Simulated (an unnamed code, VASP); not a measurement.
## Li (bcc): VASP beside the unnamed code

Aim: how closely do two programs agree when they are given the same cell, functional and k mesh? The cell is taken from a series of runs on this material, whose earlier steps may have relaxed, scaled, displaced or heated it; both programs get it as it stands.

Program: the unnamed code. Level of theory: plane waves, with VASP 6.6.1 beside it; r2SCANh with an exact-exchange share of 0.1. Results are calculated unless marked as measured.

### 1. Starting point

It takes space group Im-3m (No. 229, cubic). The conventional cell has a = 3.475 Å, b = 3.475 Å, c = 3.475 Å, α = 90.00°, β = 90.00°, γ = 90.00°. Li has 8 Li at 3.01 Å nearest.

Structure file:

```xyz
1
Lattice="-1.7374 1.7374 1.7374 1.7374 -1.7374 1.7374 1.7374 1.7374 -1.7374" Properties=species:S:1:pos:R:3 pbc="T T T"
Li    0.0000    0.0000    0.0000
```

### 2. VASP: single point, r2SCANh with an exact-exchange share of 0.1

A single point takes one fixed geometry, so differences don't come from the geometry; what else differs is listed under the comparison.

Lines of VASP's logs that name or quote its potential files are left out.

The run reads the wave functions of an earlier VASP run, which isn't shown here.

Contents of INCAR:

```
SYSTEM = Li
PREC = Accurate
ENCUT = 650
EDIFF = 1E-06
NELM = 100
ISMEAR = -1
SIGMA = 0.05
LREAL = .FALSE.
ALGO = Normal
LHFCALC = .TRUE.
AEXX = 0.1
METAGGA = R2SCAN
LASPH = .TRUE.
NBANDS = 7
PRECFOCK = Fast
LORBIT = 11
LWAVE = .FALSE.
LCHARG = .FALSE.
KPAR = 4
ISIF = 2
```

Contents of POSCAR:

```
Li
1.0
   -1.7374171432      1.7374171432      1.7374171432
    1.7374171432     -1.7374171432      1.7374171432
    1.7374171432      1.7374171432     -1.7374171432
Li
1
Direct
    0.0000000000      0.0000000000      0.0000000000
```

Contents of KPOINTS:

```
Automatic mesh
0
Gamma
9 9 9
0 0 0
```

Potentials, in the order of the species: Li_sv (PBE family, release 64).

Launch:

```console
$ mpirun -np 4 vasp_std
```

Output:

```text
[banner, memory and clock lines left out]
running    4 mpi-ranks, on    1 nodes
 distrk:  each k-point on    1 cores,    4 groups
 distr:  one band on    1 cores,    1 groups

 POSCAR found type information on POSCAR Li
 POSCAR found :  1 types and       1 ions
|                                                                             |
|               ----> ADVICE to this user running VASP <----                  |
|                                                                             |
|     You enforced a specific xc type in the INCAR file but a different       |
|     [... a line on the potential file left out ...]
|     I HOPE YOU KNOW WHAT YOU ARE DOING!                                     |
|                                                                             |

 LDA part: xc-table for (None), standard interpolation
 found WAVECAR, reading the header
 POSCAR, INCAR and KPOINTS ok, starting setup
 FFT: planning ... GRIDC
 FFT: planning ... GRID_SOFT
 FFT: planning ... GRID
 reading WAVECAR
 the WAVECAR file was read successfully
 initial charge from wavefunction
 entering main loop
       N       E                     dE             d eps       ncg     rms          rms(c)
DAV:   1    -0.242587671548E+01   -0.24259E+01   -0.26385E-01   490   0.451E+00    0.819E-02
DAV:   2    -0.242672286263E+01   -0.84615E-03   -0.19486E-03   616   0.478E-01    0.498E-02
DAV:   3    -0.242723747493E+01   -0.51461E-03   -0.29781E-04   630   0.860E-02    0.291E-02
DAV:   4    -0.242779836070E+01   -0.56089E-03   -0.27785E-05   658   0.340E-02    0.168E-02
DAV:   5    -0.242818611947E+01   -0.38776E-03   -0.96952E-06   490   0.277E-02    0.970E-03
DAV:   6    -0.242843308279E+01   -0.24696E-03   -0.15874E-05   518   0.306E-02    0.594E-03
DAV:   7    -0.242859217816E+01   -0.15910E-03   -0.88880E-06   518   0.197E-02    0.461E-03
DAV:   8    -0.242869715333E+01   -0.10498E-03   -0.59921E-06   504   0.152E-02    0.412E-03
DAV:   9    -0.242876847810E+01   -0.71325E-04   -0.36943E-06   511   0.113E-02    0.362E-03
DAV:  10    -0.242881817748E+01   -0.49699E-04   -0.22389E-06   511   0.853E-03    0.313E-03
DAV:  11    -0.242885354483E+01   -0.35367E-04   -0.13273E-06   511   0.651E-03    0.261E-03
DAV:  12    -0.242887916159E+01   -0.25617E-04   -0.77426E-07   511   0.496E-03    0.214E-03
DAV:  13    -0.242889795000E+01   -0.18788E-04   -0.45036E-07   518   0.380E-03    0.172E-03
DAV:  14    -0.242891186224E+01   -0.13912E-04   -0.26293E-07   504   0.291E-03    0.136E-03
DAV:  15    -0.242892224192E+01   -0.10380E-04   -0.15296E-07   511   0.222E-03    0.107E-03
DAV:  16    -0.242893002963E+01   -0.77877E-05   -0.88658E-08   476   0.170E-03    0.837E-04
DAV:  17    -0.242893589048E+01   -0.58609E-05   -0.49652E-08   322   0.130E-03    0.635E-04
DAV:  18    -0.242894026065E+01   -0.43702E-05   -0.33614E-08   273   0.101E-03    0.488E-04
DAV:  19    -0.242894353052E+01   -0.32699E-05   -0.22593E-08   287   0.779E-04    0.374E-04
DAV:  20    -0.242894600707E+01   -0.24765E-05   -0.15431E-08   287   0.620E-04    0.292E-04
DAV:  21    -0.242894789963E+01   -0.18926E-05   -0.96598E-09   273   0.493E-04    0.224E-04
DAV:  22    -0.242894934143E+01   -0.14418E-05   -0.66636E-09   266   0.389E-04    0.177E-04
DAV:  23    -0.242895045983E+01   -0.11184E-05   -0.41897E-09   266   0.319E-04    0.138E-04
DAV:  24    -0.242895132575E+01   -0.86592E-06   -0.25476E-09   266   0.253E-04
   1 F= -.24289513E+01 E0= -.24265234E+01  d E =-.485581E-02
```

Hardware: 4 MPI ranks of Intel Xeon Platinum 8375C at 2.90GHz (Ice Lake), shared host.

OUTCAR, selected parts (step 2):

```text
ion  position               nearest neighbor table
   1  0.000  0.000  0.000-

  LATTYP: Found a body centered cubic cell.
 ALAT       =     3.4748342864

 Subroutine GETGRP returns: Found 48 space group operations
 (whereof 48 operations were pure point group operations)

The static configuration has the point symmetry O_h .

 Found     35 irreducible k-points:

   k-points           NKPTS =     35   k-points in BZ     NKDIM =    729   number of bands    NBANDS=      7

   dimension x,y,z NGX =    28 NGY =   28 NGZ =   28
   dimension x,y,z NGXF=    56 NGYF=   56 NGZF=   56

   ENCUT  =  650.0 eV  47.77 Ry    6.91 a.u.   6.26  6.26  6.26*2*pi/ulx,y,z

   NELECT =       3.0000    total number of electrons

 k-points in reciprocal lattice and weights: Automatic mesh
   0.00000000  0.00000000  0.00000000       0.001
   0.11111111  0.00000000  0.00000000       0.016
   0.22222222  0.00000000  0.00000000       0.016
   0.33333333  0.00000000  0.00000000       0.016
   0.44444444  0.00000000  0.00000000       0.016
   0.11111111  0.11111111  0.00000000       0.033
   0.22222222  0.11111111  0.00000000       0.066
   0.33333333  0.11111111  0.00000000       0.066
   0.44444444  0.11111111 -0.00000000       0.033
[...]
-0.44444444 -0.44444444  0.33333333       0.011
  -0.44444444  0.44444444  0.44444444       0.008

  exchange ACFDT corr.  =         0.00000000  see jH, gK, PRB 81, 115126

 average (electrostatic) potential at core
       1 -66.4959

 E-fermi :   0.4857

 k-point     1 :       0.0000    0.0000    0.0000
  band No.  band energies     occupation
      1     -49.0380      2.00000
      2      -3.7140      2.00000
      3      16.6664      0.00000
      4      16.6668      0.00000
      5      16.6668      0.00000
      6      20.8083      0.00000
      7      20.8090      0.00000

 k-point     2 :       0.1111    0.0000    0.0000
  band No.  band energies     occupation
      1     -49.0359      2.00000
      2      -3.4443      2.00000
      3      14.7471      0.00000
      4      15.4973      0.00000
      5      16.1774      0.00000
      6      18.8647      0.00000
      7      19.0108      0.00000

 k-point     3 :       0.2222    0.0000    0.0000
  band No.  band energies     occupation
      1     -49.0306      2.00000
      2      -2.6323      2.00000
      3      10.9463      0.00000
      4      13.8625      0.00000
      5      15.0828      0.00000
      6      16.9491      0.00000
      7      18.4224      0.00000

  Total       -0.0239940     -0.0239940     -0.0239940      0.0000000     -0.0000000      0.0000000
  in kB       -1.8324868     -1.8324868     -1.8324868      0.0000000     -0.0000000      0.0000000
  external PRESSURE =      -1.8324868 kB  Pullay stress =       0.0000000 kB

  energy-cutoff  :      650.00
  volume of cell :       20.98
      direct lattice vectors                 reciprocal lattice vectors
    -1.737417143  1.737417143  1.737417143     0.000000000  0.287783508  0.287783508
     1.737417143 -1.737417143  1.737417143     0.287783508  0.000000000  0.287783508
     1.737417143  1.737417143 -1.737417143     0.287783508  0.287783508  0.000000000

 POSITION                                       TOTAL-FORCE (eV/Angst)
 -----------------------------------------------------------------------------------
      0.00000      0.00000      0.00000         0.000000      0.000000      0.000000
 -----------------------------------------------------------------------------------
    total drift:                                0.000000     -0.000000     -0.000000

  FREE ENERGIE OF THE ION-ELECTRON SYSTEM (eV)
  ---------------------------------------------------
  free  energy   TOTEN  =        -2.4289513258 eV

  energy  without entropy=       -2.4240955155  energy(sigma->0) =       -2.42652342

 total charge
# of ion       s       p       d       tot
------------------------------------------
    1        2.030   0.017   0.000   2.047

[... 3 further parts left out ...]
```

The run ends at a pressure of -0.18 GPa.

### 3. The unnamed code: single point, r2SCANh with an exact-exchange share of 0.1

The unnamed code runs on its PAW soft_1 files.

The same cell, functional, mesh and smearing now go to the unnamed code.

Contents of input.yaml:

```yaml
crystal:
  lattice:
    - [-1.7374171432, 1.7374171432, 1.7374171432]
    - [1.7374171432, -1.7374171432, 1.7374171432]
    - [1.7374171432, 1.7374171432, -1.7374171432]
  atoms:
    - { symbol: Li, position: [0.0, 0.0, 0.0] }
basis:
  ecutwfc: 500
  xc_grid: 2
hamiltonian:
  xc: r2scanh
  pseudopotentials: { kind: paw, paw: { folder: soft_1 } }
kpoints:
  mp_grid: { grid: [9, 9, 9] }
scf:
  occupations: { method: fermi_dirac, width: 0.05 }
  max_iter: 150
output:
  forces: true
  stress: true
checkpoint:
  write: "../Li.r2scanh.run"
  compress: false
  write_wavefunctions: false
  write_every: 100000
```

Launch:

```console
$ dft run input.yaml --threads 4 --pin off --max-ram 13189MiB --backend cpu --events-out ev --progress --plain --runs-dir out
```

Output:

```text
Warning: output.stress: scf.convergence.dr2_threshold = 1e-7 eV (the SCF's general default) is looser than the 1e-10 eV advised for a printed stress (1e-10 eV for each atom of the cell: 1). What an SCF threshold leaves in a stress goes as its square root, and in the free energy as the threshold itself, and one threshold admits the most on a small cell: [figures from the program's tests cut] Set scf.convergence.dr2_threshold to 1e-10 eV or tighter. The threshold is an SCF's pass mark: one that does not reach it within its budget of iterations ends unconverged, or closes short of it on a stop that the run arms, and scf.convergence.dr2_threshold's page says what that costs each kind of run
Warning: output.stress: scf.exx.energy_threshold = 1e-6 eV is looser than the 1e-8 eV advised for a stress under a hybrid functional (1e-8 eV for each atom of the cell: 1). Every SCF of the exchange loop can meet its threshold on dr2 while the loop round them stops early: no threshold on dr2 bounds what that leaves in the stress. Set scf.exx.energy_threshold to 1e-8 eV or tighter. The threshold is the loop's pass mark: a loop that does not reach it within its budget of cycles ends unconverged, and scf.exx.energy_threshold's page has the law
Engine: dft, aarch64-unknown-linux-gnu
Pseudopotentials: kind: paw
Pseudopotential: Li, paw, valence charge 3, recommended cutoff 500 eV (meta_gga), soft_1/Li.paw
Functional definition: r2SCANh
  parameter a = 0.1
  parameter k0 = 0.174
  parameter k1 = 0.065
  parameter a1 = 4.9479
  exchange = (1 - a)*r2scan_x(k0 = k0, k1 = k1, a1 = a1) + a*exact_x
  correlation = r2scan_c
Crystal: 1 atoms, lattice volume = 20.978 Å³
Basis set: ecut = 500 eV, 555 PW (Γ), exchange–correlation on 48×48×48 points (8 copies of the dense FFT grid, shifted against one another)
Bands: 6, of which v1, the nominal top of the filled ones, is band 2 counted from 1 (1 counted from 0)
Symmetry: 48 space group operations
Space group: Im-3m (ITA 229), of the structure as read, at distance tolerance 2.8e-5 Å
k-points: 35 of 729
Non-local potential: Li, projectors of the file, l = 0: 3, l = 1: 2, l = 2: 1
PAW form: soft (Blöchl's): semilocal exchange-correlation on the pseudo side does not see the compensation charge
PAW one-centre angular grid: Li, 302 points (default); XC on 295 of its mesh's 2161 points in the sphere
Initial density: superposition of atomic densities (chi_scale 0.1, normalization cell)
Initial wavefunctions: pseudopotential atomic-orbital guess
Functional: x = r2scan, c = r2scan; τ floored in thin density (d = 2e-4 eV/Å³), warm-up for x = 0.9 r2scan + 0.1 exact, c = r2scan; τ floored in thin density (d = 2e-4 eV/Å³)
iter 1 solved again at ethr=1.29e-4 eV; its pass at ethr=1.00e-1 eV (dr2=3.88e-3 eV) is discarded
SCF iter   1: F=—  HF=-205.123964 eV  |F-HF|=—  |Δ(HF+E_count)|=         —  Δρ=3.95e-3  dr2=3.89e-3  dr2_τ=2.35e-4  ethr=1.29e-4  ⟨swp⟩=3.4  Hψ=1302  notcnv=0
preconditioner: auto → none  [insulator: Δε(μ)=0.294 eV  Ē_g=11.343 eV  σ=0.050 eV  W_gap=0.71  n_scr=0 (ndim 8)  ℏωp=8.1 eV  f_vac=0.000  D(μ)=0.67/eV (n_scr^D=0)]
SCF iter   2: F=—  HF=-205.137799 eV  |F-HF|=—  |Δ(HF+E_count)|=   1.38e-2  Δρ=2.06e-3  dr2=1.03e-3  dr2_τ=3.34e-6  ethr=1.29e-4  ⟨swp⟩=3.0  Hψ=482  notcnv=0  defer=1
iter 3 solved again at ethr=3.16e-8 eV; its pass at ethr=3.44e-5 eV (dr2=9.48e-7 eV) is discarded
SCF iter   3: F=—  HF=-205.139102 eV  |F-HF|=—  |Δ(HF+E_count)|=   1.30e-3  Δρ=8.97e-5  dr2=1.42e-6  dr2_τ=3.06e-7  ethr=3.16e-8  ⟨swp⟩=3.9  Hψ=712  notcnv=0
eigensolver tolerance schedule calibrated: the retry pair's looser diagonalisation under-reported the residual by θ = 0.33 (0.11/decade); ethr = c·dr2/N_el runs at the constant in force after the calibration composes with the one it found (an armed cap, an earlier calibration), c = 8.3e-2
SCF iter   4: F=—  HF=-205.139104 eV  |F-HF|=—  |Δ(HF+E_count)|=   2.33e-6  Δρ=2.67e-5  dr2=7.10e-8  dr2_τ=4.20e-9  ethr=3.16e-8  ⟨swp⟩=3.1  Hψ=322  notcnv=0
SCF iter   5: F=—  HF=-205.139105 eV  |F-HF|=—  |Δ(HF+E_count)|=   2.89e-8  Δρ=3.21e-6  dr2=1.79e-9  dr2_τ=1.29e-10  ethr=1.97e-9  ⟨swp⟩=3.0  Hψ=320  notcnv=0
SCF iter   6: F=-205.139105 eV  HF=-205.139105 eV  |F-HF|=1.69e-10  |Δ(HF+E_count)|=   1.84e-9  Δρ=1.08e-6  dr2=2.42e-10  dr2_τ=1.78e-11  ethr=4.97e-11  ⟨swp⟩=2.0  Hψ=265  notcnv=0
SCF 1 converged in 6 iterations: F = -205.139105 eV  dr2 = 2.42e-10
  greatest PAW one-centre occupation: 0.999 electrons in one spin orbital (limit 2), on the Li atom at site 0 (counted from 0), in its partial waves of l = 0
Initial density: handed on by an earlier stage of this run
Initial wavefunctions: those handed on with the density
Functional: x = 0.9 r2scan + 0.1 exact, c = r2scan; τ floored in thin density (d = 2e-4 eV/Å³)
Frozen-core exchange: fock
iter 1 solved again at ethr=2.65e-8 eV; its pass at ethr=1.00e-1 eV (dr2=9.54e-7 eV) is discarded
SCF iter   1: F=—  HF=-205.118878 eV  |F-HF|=—  |Δ(HF+E_count)|=         —  Δρ=1.97e-4  dr2=6.82e-6  dr2_τ=3.22e-7  ethr=2.65e-8  ⟨swp⟩=6.8  Hψ=1383  notcnv=0
eigensolver tolerance schedule calibrated: the retry pair's looser diagonalisation under-reported the residual by θ = 0.67 (0.10/decade); ethr = c·dr2/N_el runs at the constant in force after the calibration composes with the one it found (an armed cap, an earlier calibration), c = 8.3e-2
preconditioner: auto → none  [insulator: Δε(μ)=0.417 eV  Ē_g=11.791 eV  σ=0.050 eV  W_gap=0.72  n_scr=0 (ndim 8)  ℏωp=8.1 eV  f_vac=0.000  D(μ)=0.66/eV (n_scr^D=0)]
SCF iter   2: F=—  HF=-205.118905 eV  |F-HF|=—  |Δ(HF+E_count)|=   2.65e-5  Δρ=9.95e-5  dr2=2.05e-6  dr2_τ=2.53e-8  ethr=2.65e-8  ⟨swp⟩=3.0  Hψ=318  notcnv=0
SCF iter   3: F=-205.118909 eV  HF=-205.118909 eV  |F-HF|=2.29e-8  |Δ(HF+E_count)|=   4.41e-6  Δρ=9.89e-6  dr2=7.81e-8  dr2_τ=8.31e-10  ethr=2.02e-8  ⟨swp⟩=3.1  Hψ=321  notcnv=0
SCF 2 converged in 3 iterations: F = -205.118909 eV  dr2 = 7.81e-8
hybrid outer 1: dexx = +4.042e-5 eV, tail = 2.44e-7 eV
Frozen-core exchange: fock
SCF iter   1: F=—  HF=-205.118909 eV  |F-HF|=—  |Δ(HF+E_count)|=         —  Δρ=9.86e-6  dr2=3.74e-8  dr2_τ=7.58e-10  ethr=4.07e-8  ⟨swp⟩=4.6  Hψ=648  notcnv=0
preconditioner: auto → none  [insulator: Δε(μ)=0.405 eV  Ē_g=11.793 eV  σ=0.050 eV  W_gap=0.65  n_scr=0 (ndim 8)  ℏωp=8.1 eV  f_vac=0.000  D(μ)=0.65/eV (n_scr^D=0)]
SCF iter   2: F=—  HF=-205.118909 eV  |F-HF|=—  |Δ(HF+E_count)|=   5.64e-8  Δρ=4.34e-6  dr2=1.33e-8  dr2_τ=1.41e-11  ethr=2.65e-10  ⟨swp⟩=2.9  Hψ=309  notcnv=0
SCF iter   3: F=-205.118909 eV  HF=-205.118909 eV  |F-HF|=5.42e-11  |Δ(HF+E_count)|=   4.04e-8  Δρ=5.05e-7  dr2=7.93e-10  dr2_τ=1.09e-12  ethr=5.70e-11  ⟨swp⟩=4.0  Hψ=357  notcnv=0  defer=1
SCF 3 converged in 3 iterations: F = -205.118909 eV  dr2 = 7.93e-10
  Residual-converged pass: ⟨swp⟩=1.2  Hψ=216  notcnv=0  max |occ|·‖R‖ = 2.4e-6 eV (tolerance 2.4e-6 eV)  dr2=7.93e-10  dr2_τ=1.08e-12  dr2_onsite=1.13e-10  max |Δocc| = 3.5e-13
hybrid outer 2: dexx = +2.609e-7 eV, tail = 2.15e-9 eV, Δε = 2.10e-3 eV (about 2.23e-4 eV left of the loop's levels)
hybrid SCF converged: 2 outer / 6 inner (+6 warm-up), last move |dexx| = 2.61e-7 eV, tail = 2.15e-9 eV
Stability not checked: this state was not tested for a lower state beside it, because the functional holds exact exchange (a hybrid, or Hartree-Fock), whose exchange loop this test does not read (fock_operator; see scf.lower_state_search)
Free energy (F): -205.118909 eV
Frozen-core exchange: fock
Harris-Foulkes:  -205.118909 eV  (|F-HF|=5.42e-11)
Internal energy: -205.114081 eV  (E = F + TS)
E sigma→0 (E₀):  -205.116495 eV
Entropy (-TS):   -0.004828 eV (-4.828 meV/atom)
Fermi energy:    0.888953 eV
--- Per-component energies (eV) ---
  E_band       = -98.073742
  E_kinetic    = 15.563267
  E_local      = -141.206269  (includes V_loc(G=0)·N_el)
  E_nonlocal   = -19.839085
  E_hartree    = 40.770005
  E_xc         = -7.146995
  E_vxc        = -10.028036  (∫ρ·V_xc dr)
  E_exx        = -4.903902  (= α·E_x^exact, valence–valence)
  E_paw        = -20.487139  (= ΣΔE_a)
  E_vpaw       = -14.796745  (= ΣTr[D̂ρ^β])
  E_aug_tail   = 0.000143  (compensation charges beyond the density's cutoff)
  E_vtau       = 0.500833  (kinetic-family band-sum trace: ∫τ·v_τ [+ j·A + Jᵃ·Aᵃ] dr)
  E_ewald      = -67.864106
  E_smearing   = -0.004828  (= −TS)
  E_closure    = 0.000000  (closes the sum)
  Σ components = -205.118909   (vs F -205.118909, Δ=-2.84e-14)
--- Forces (eV/Å), atoms counted from 1 ---
  atom   1  Li    -0.00000000     0.00000000     0.00000000
  max |Σ_I F_I| component: 8.47e-33 eV/Å
--- Stress (GPa, compression-positive) ---
        0.084543       0.000000       0.000000
       -0.000000       0.084543       0.000000
        0.000000       0.000000       0.084543
  P = ⅓ Tr σ = 0.0845 GPa (0.845 kbar)
--- Band table (eV; the first three rows and the last of 35) ---
  k-point 0: bands = ["-48.6662", "-3.3519", "16.9859", "16.9859"]
  k-point 1: bands = ["-48.6640", "-3.0811", "15.1234", "15.8513"]
  k-point 2: bands = ["-48.6586", "-2.2599", "11.3471", "14.2396"]
  k-point 34: bands = ["-48.6372", "5.6821", "7.3280", "7.3280"]
  guard bands above this table: 2 of the run's 6 bands. The solve was not asked for them (output.publish_guard_bands: true or output.eigenvalues: true publishes all)
```

Elapsed: 6.3 s, on 4 threads of Arm Neoverse V1, shared host; peak memory 1 GiB.

The run ends at a pressure of 0.08 GPa.

### 4. Comparison

Known differences besides the potentials themselves: exact exchange at q = 0 is treated differently, which shows on coarse meshes; the cutoff is 500 eV in the unnamed code and 650 eV in VASP; VASP takes a coarser grid for exact exchange (PRECFOCK = Fast). Total energies have different zeros and are not compared.

Both answers:

```tsv
quantity	unnamed code	VASP	difference
pressure (GPa)	0.08	-0.18	+0.27
```

### 5. Outcome

| Property | Result |
| --- | --- |
| difference in pressure (single point, r2SCANh with an exact-exchange share of 0.1) | 0.27 GPa |

The difference in pressure is 0.27 GPa (single point, r2SCANh with an exact-exchange share of 0.1), within the 1 GPa picked in this series as the mark of a large difference. How closely two codes agree says nothing of how well the functional describes the real material.

[Lines on the potential files, build, host, timing and source positions are cut from VASP's logs without a mark.]

[Logs are printed without paths, hosts, clocks, repeated set-up lines and the standing remarks that a program may print on its own settings, such as how far it seeks lower states.]

[Hosts, paths, dates, database ids (printed as entryN), source tags and the programs' standing remarks are cut or masked in the printed files.]

[VASP runs that did not converge can be left out without a line of their own.]
